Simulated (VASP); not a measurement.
# CuPd (P4/mmm) in VASP: single point with PBEsol

Aim: the single point of CuPd with PBEsol.

Everything below comes from runs of VASP 6.6.1. Logs are shortened: lines on timing, memory, paths and dates and some standing lists are left out, and cuts for length are marked.

## Step 1: The cell of the first run

The structure is tetragonal, space group P4/mmm (No. 123). Conventional cell: a = 2.958 Å, b = 2.958 Å, c = 2.988 Å, α = 90.00°, β = 90.00°, γ = 90.00°. Cu (site symmetry 4/mmm) has 8 Pd at 2.57 Å and 6 Cu at 2.96 to 2.99 Å within 3.4 Å. Pd (site symmetry 4/mmm) has 8 Cu at 2.57 Å and 6 Pd at 2.96 to 2.99 Å within 3.4 Å.

## Step 2: Single point, PBEsol (strain -0.0100 x Voigt [1, 1, 0, 0, 0, 0])

File INCAR:

```
SYSTEM = CuPd
PREC = Accurate
ENCUT = 820
EDIFF = 1E-6
ISMEAR = 0
SIGMA = 0.15
LREAL = .False.
LASPH = .True.
NELM = 120
ALGO = Normal
ISIF = 2
LWAVE = .False.
LCHARG = .True.
GGA = PS
LELF = .True.
LVHAR = .True.
NBANDS = 26
GGA_COMPAT = .False.
```

File KPOINTS:

```
regular mesh
0
Gamma
  16 16 16
  0 0 0
```

File POSCAR:

```
CuPd
1.0
    2.9581200000      0.0000000000      0.0000000000
    0.0000000000      2.9581200000      0.0000000000
    0.0000000000      0.0000000000      2.9880000000
Cu Pd
1 1
Direct
    0.0000000000      0.0000000000      0.0000000000
    0.5000000000      0.5000000000      0.5000000000
```

Potentials or basis: VASP PAW PBE potentials, release 64 (Cu_sv_GW, Pd_sv_GW).

Launch:

```sh
> cat potpaw_PBE.64/Cu_sv_GW/POTCAR potpaw_PBE.64/Pd_sv_GW/POTCAR > POTCAR
> mpirun -np 1 vasp_std > vasp.out
```

OUTCAR:

```text
SYSTEM = CuPd
   PREC = Accurate
   ENCUT = 820
   EDIFF = 1E-6
   ISMEAR = 0
   LREAL = .False.
   LASPH = .True.
   NELM = 120
   ISIF = 2
   GGA = PS

 ion  position               nearest neighbor table
   1  0.000  0.000  0.000-   2 2.57   2 2.57   2 2.57   2 2.57   2 2.57   2 2.57   2 2.57   2 2.57

   2  0.500  0.500  0.500-   1 2.57   1 2.57   1 2.57   1 2.57   1 2.57   1 2.57   1 2.57   1 2.57

  LATTYP: Found a simple tetragonal cell.
 ALAT       =     2.9581200000
 C/A-ratio  =     1.0101010101

  Lattice vectors:

 A1 = (   2.9581200000,   0.0000000000,   0.0000000000)
 A2 = (   0.0000000000,   2.9581200000,   0.0000000000)
 A3 = (   0.0000000000,   0.0000000000,   2.9880000000)

Analysis of symmetry for initial positions (statically):
=====================================================================
 Subroutine PRICEL returns:
 Original cell was already a primitive cell.

 Routine SETGRP: Setting up the symmetry group for a
 simple tetragonal supercell.

 Subroutine GETGRP returns: Found 16 space group operations
 (whereof 16 operations were pure point group operations)
 out of a pool of 16 trial point group operations.

The static configuration has the point symmetry D_4h.

Analysis of symmetry for dynamics (positions and initial velocities):
=====================================================================
 Subroutine PRICEL returns:
 Original cell was already a primitive cell.

 Routine SETGRP: Setting up the symmetry group for a
 simple tetragonal supercell.

 Subroutine GETGRP returns: Found 16 space group operations
 (whereof 16 operations were pure point group operations)
 out of a pool of 16 trial point group operations.

The dynamic configuration has the point symmetry D_4h.

 Subroutine INISYM returns: Found 16 space group operations
 (whereof 16 operations are pure point group operations),
 and found     1 'primitive' translations

----------------------------------------------------------------------------------------

                                     Primitive cell

  volume of cell :      26.1464

  direct lattice vectors                    reciprocal lattice vectors
     2.958120000  0.000000000  0.000000000     0.338052547  0.000000000  0.000000000
     0.000000000  2.958120000  0.000000000     0.000000000  0.338052547  0.000000000
     0.000000000  0.000000000  2.988000000     0.000000000  0.000000000  0.334672021

  length of vectors
     2.958120000  2.958120000  2.988000000     0.338052547  0.338052547  0.334672021

  position of ions in fractional coordinates (direct lattice)
     0.000000000  0.000000000  0.000000000
     0.500000000  0.500000000  0.500000000

  ion indices of the primitive-cell ions
   primitive index   ion index
                 1           1
                 2           2

----------------------------------------------------------------------------------------

 KPOINTS: regular mesh

Automatic generation of k-mesh.
 Grid dimensions read from file:
 generate k-points for:   16   16   16

 Generating k-lattice:

  Cartesian coordinates                     Fractional coordinates (reciprocal lattice)
     0.021128284  0.000000000  0.000000000     0.062500000  0.000000000  0.000000000
     0.000000000  0.021128284  0.000000000     0.000000000  0.062500000  0.000000000
     0.000000000  0.000000000  0.020917001     0.000000000  0.000000000  0.062500000

  Length of vectors
     0.021128284  0.021128284  0.020917001

  Shift w.r.t. Gamma in fractional coordinates (k-lattice)
     0.000000000  0.000000000  0.000000000

 Subroutine IBZKPT returns following result:
 ===========================================

 Found    405 irreducible k-points:

 Following reciprocal coordinates:
            Coordinates               Weight
  0.000000  0.000000  0.000000      1.000000
  0.062500  0.000000  0.000000      4.000000
  0.125000  0.000000  0.000000      4.000000
  0.187500  0.000000  0.000000      4.000000
  0.250000  0.000000  0.000000      4.000000
  0.312500  0.000000  0.000000      4.000000
[... 16 lines left out ...]
  0.437500  0.125000  0.000000      8.000000
  0.500000  0.125000  0.000000      4.000000
 [... further k-points ...]
   k-points           NKPTS =    405   k-points in BZ     NKDIM =    405   number of bands    NBANDS=     26
   number of dos      NEDOS =    301   number of ions     NIONS =      2
   total plane-waves  NPLWV =  21952
   dimension x,y,z NGX =    28 NGY =   28 NGZ =   28
   dimension x,y,z NGXF=    56 NGYF=   56 NGZF=   56
   ions per type =               1   1
   NGX,Y,Z   is equivalent  to a cutoff of  15.74, 15.74, 15.58 a.u.
   NGXF,Y,Z  is equivalent  to a cutoff of  31.47, 31.47, 31.16 a.u.
 SYSTEM =  CuPd
   PREC   = accura    normal or accurate (medium, high low for compatibility)
   ISTART =      0    job   : 0-new  1-cont  2-samecut
   ICHARG =      2    charge: 1-file 2-atom 10-const
   ISPIN  =      1    spin polarized calculation?
   LNONCOLLINEAR =      F non collinear calculations
   LSORBIT =      F    spin-orbit coupling
   LASPH  =      T    aspherical Exc in radial PAW
   ENCUT  =  820.0 eV  60.27 Ry    7.76 a.u.   6.91  6.91  6.98*2*pi/ulx,y,z
   NELM   =    120;   NELMIN=  2; NELMDL= -5     # of ELM steps
   EDIFF  = 0.1E-05   stopping-criterion for ELM
   LREAL  =      F    real-space projection
   EDIFFG = 0.1E-04   stopping-criterion for IOM
   NSW    =      0    number of steps for IOM
   IBRION =     -1    ionic relax: 0-MD 1-quasi-New 2-CG
   NFREE  =      0    steps in history (QN), initial steepest desc. (CG)
   ISIF   =      2    stress and relaxation
   ISYM   =      2    0-nonsym 1-usesym 2-fastsym
   POTIM  = 0.5000    time-step for ionic-motion
   TEBEG  =    0.0;   TEEND  =   0.0 temperature during run
   PSTRESS=    0.0 pullay stress
   NELECT =      37.0000    total number of electrons
   NUPDOWN=      -1.0000    fix difference up-down
   EMIN   =  10.00;   EMAX   =-10.00  energy-range for DOS
   EFERMI =   0.00;   METHOD = LEGACY
   ISMEAR =     0;   SIGMA  =   0.15  broadening in eV -4-tet -1-fermi 0-gaus
   EFERMI_NEDOS =   21; number of points for ismear=-14 and -15
   IALGO  =     38    algorithm
   IMIX   =      4    mixing-type and parameters
     AMIX     =   0.40;   BMIX     =  1.00
     AMIX_MAG =   1.60;   BMIX_MAG =  1.00
  volume/ion in A,a.u.               =      13.07        88.22
  Fermi-wavevector in a.u.,A,eV,Ry     =   1.837968  3.473256 45.962214  3.378127
  Thomas-Fermi vector in A             =   2.890832
   LORBIT       =      0    0 simple, 1 ext, 2 COOP (PROOUT), +10 PAW based schemes
   GGA     = PS    functional components
   LHFCALC =     F    Hartree Fock is set to
   AEXX    =    0.0000 exact exchange contribution
   IVDW    =     0    specifies the selected vdW correction
   LEPSILON=     F    determine dielectric tensor
   LRPA    =     F    only Hartree local field effects (RPA)
 non-spin polarized calculation
 Gauss-broadening in eV      SIGMA  =   0.15
  energy-cutoff  :      820.00
  volume of cell :       26.15
 maximum number of plane-waves:      1416
 NGX is ok and might be reduce to    28
   NGX = 13   NGY = 13   NGZ = 13

 number of electron      36.9999984 magnetization

 Free energy of the ion-electron system (eV)
  ---------------------------------------------------
  ext. energy  EPLUGINS =         0.00000000
  ---------------------------------------------------
  free energy    TOTEN  =        -9.11745780 eV

  energy without entropy =       -9.10137061  energy(sigma->0) =       -9.10941420

 E-fermi :   7.7500     XC(G=0): -13.7360

 val. band max:        7.7477137381   @ k =   0.5000   0.4375   0.0000
 cond. band min:       7.7501962091   @ k =   0.4375   0.0000   0.5000
 fundamental gap:      0.0024824710
 Fermi energy:         7.7499681857

 k-point     1 :       0.0000    0.0000    0.0000
  band No.  band energies     occupation
      1    -103.6992      2.00000
      2     -76.0289      2.00000
      3     -61.2271      2.00000
      4     -61.2271      2.00000
      5     -61.2265      2.00000
      6     -41.7417      2.00000
[... 18 lines left out ...]
     25      25.0270      0.00000
     26      29.7370      0.00000

 k-point     2 :       0.0625    0.0000    0.0000
  band No.  band energies     occupation
      1    -103.6991      2.00000
      2     -76.0286      2.00000
      3     -61.2273      2.00000
      4     -61.2270      2.00000
      5     -61.2264      2.00000
      6     -41.7414      2.00000
[... 18 lines left out ...]
     25      25.4227      0.00000
     26      29.6009      0.00000

 k-point     3 :       0.1250    0.0000    0.0000
  band No.  band energies     occupation
      1    -103.6992      2.00000
      2     -76.0279      2.00000
      3     -61.2285      2.00000
      4     -61.2269      2.00000
      5     -61.2264      2.00000
      6     -41.7509      2.00000
[... 18 lines left out ...]
     25      26.7575      0.00000
     26      29.4229      0.00000

 k-point     4 :       0.1875    0.0000    0.0000
  band No.  band energies     occupation
      1    -103.6991      2.00000
      2     -76.0268      2.00000
      3     -61.2299      2.00000
      4     -61.2267      2.00000
      5     -61.2263      2.00000
      6     -41.7679      2.00000
[... 18 lines left out ...]
     25      28.7328      0.00000
     26      29.0821      0.00000
[... 496 lines left out ...]
      1    -103.6988      2.00000
      2     -76.0221      2.00000
      3     -61.2348      2.00000
      4     -61.2278      2.00000
      5     -61.2258      2.00000
      6     -41.8231      2.00000
[... 18 lines left out ...]
     25      26.5986      0.00000
     26      26.7266      0.00000

 k-point    23 :       0.4375    0.1250    0.0000
  band No.  band energies     occupation
      1    -103.6987      2.00000
      2     -76.0214      2.00000
      3     -61.2359      2.00000
      4     -61.2277      2.00000
      5     -61.2257      2.00000
      6     -41.8343      2.00000
[... 18 lines left out ...]
     25      25.3111      0.00000
     26      27.1284      0.00000

 k-point    24 :       0.5000    0.1250    0.0000
  band No.  band energies     occupation
      1    -103.6988      2.00000
      2     -76.0211      2.00000
      3     -61.2363      2.00000
      4     -61.2277      2.00000
      5     -61.2257      2.00000
      6     -41.8382      2.00000
[... 18 lines left out ...]
     25      24.1094      0.00000
     26      26.9362      0.00000

 [... further k-points ...]

------------------------ aborting loop because EDIFF is reached ----------------------------------------

  FORCE on cell =-STRESS in cart. coord.  units (eV):
  Direction    XX          YY          ZZ          XY          YZ          ZX
  --------------------------------------------------------------------------------------
  -------------------------------------------------------------------------------------
  Total       -0.2734967     -0.2734967     -0.3245445      0.0000000      0.0000000      0.0000000
  in kB      -16.7590926    -16.7590926    -19.8871546      0.0000000      0.0000000      0.0000000
  external PRESSURE =     -17.8017800 kB  Pullay stress =       0.0000000 kB

 VOLUME and BASIS-vectors are now :
 -----------------------------------------------------------------------------
  energy-cutoff  :      820.00
  volume of cell :       26.15
      direct lattice vectors                 reciprocal lattice vectors
     2.958120000  0.000000000  0.000000000     0.338052547  0.000000000  0.000000000
     0.000000000  2.958120000  0.000000000     0.000000000  0.338052547  0.000000000
     0.000000000  0.000000000  2.988000000     0.000000000  0.000000000  0.334672021

 POSITION                                       TOTAL-FORCE (eV/Angst)
 -----------------------------------------------------------------------------------
      0.00000      0.00000      0.00000         0.000000      0.000000      0.000000
      1.47906      1.47906      1.49400         0.000000      0.000000      0.000000
 -----------------------------------------------------------------------------------
    total drift:                                0.000000      0.000000      0.000000

  FREE ENERGIE OF THE ION-ELECTRON SYSTEM (eV)
  ---------------------------------------------------
  free  energy   TOTEN  =        -9.1174577988 eV

  energy  without entropy=       -9.1013706059  energy(sigma->0) =       -9.10941420
```

Run time: 7.8 min. Hardware: 1 thread of AMD EPYC 7R43 (Zen 3), shared host; peak memory 0.73 GiB.

What came out:

| Quantity | Value |
| --- | --- |
| Free energy | -9.1175 eV |
| Pressure | -1.8 GPa |
| Band gap on the k mesh | zero (an odd number of electrons rules out a gap without spin polarisation) |

Stress tensor (GPa, compression positive):
```
-1.68  0.00  0.00
 0.00 -1.68  0.00
 0.00  0.00 -1.99
```

Levels at points of the mesh, in eV from the Fermi level:
| k point | band 16 | band 17 | band 18 | band 19 | band 20 | band 21 | band 22 | band 23 |
| --- | --- | --- | --- | --- | --- | --- | --- | --- |
| (0.00, 0.00, 0.00) | -1.09 | -0.13 | -0.12 | -0.12 | 8.73 | 9.07 | 9.07 | 16.04 |
| (0.50, 0.00, 0.00) | -2.00 | -1.63 | -1.06 | -0.59 | 1.17 | 14.60 | 15.90 | 15.92 |
| (0.50, 0.50, 0.00) | -0.22 | 0.04 | 0.04 | 0.79 | 0.79 | 6.95 | 7.07 | 15.37 |
| (0.00, 0.00, 0.50) | -2.00 | -1.62 | -1.03 | -0.67 | 1.02 | 14.69 | 16.09 | 16.09 |
| (0.50, 0.00, 0.50) | -0.27 | 0.03 | 0.04 | 0.71 | 0.73 | 6.86 | 6.96 | 15.64 |
| (0.50, 0.50, 0.50) | -1.23 | -0.22 | -0.17 | 6.41 | 7.97 | 7.97 | 8.00 | 9.37 |

Caveat: the cell differs from its parent crystal (strain -0.0100 x Voigt [1, 1, 0, 0, 0, 0]); the PAW data sets were made with another functional, which shifts forces and pressure a little.
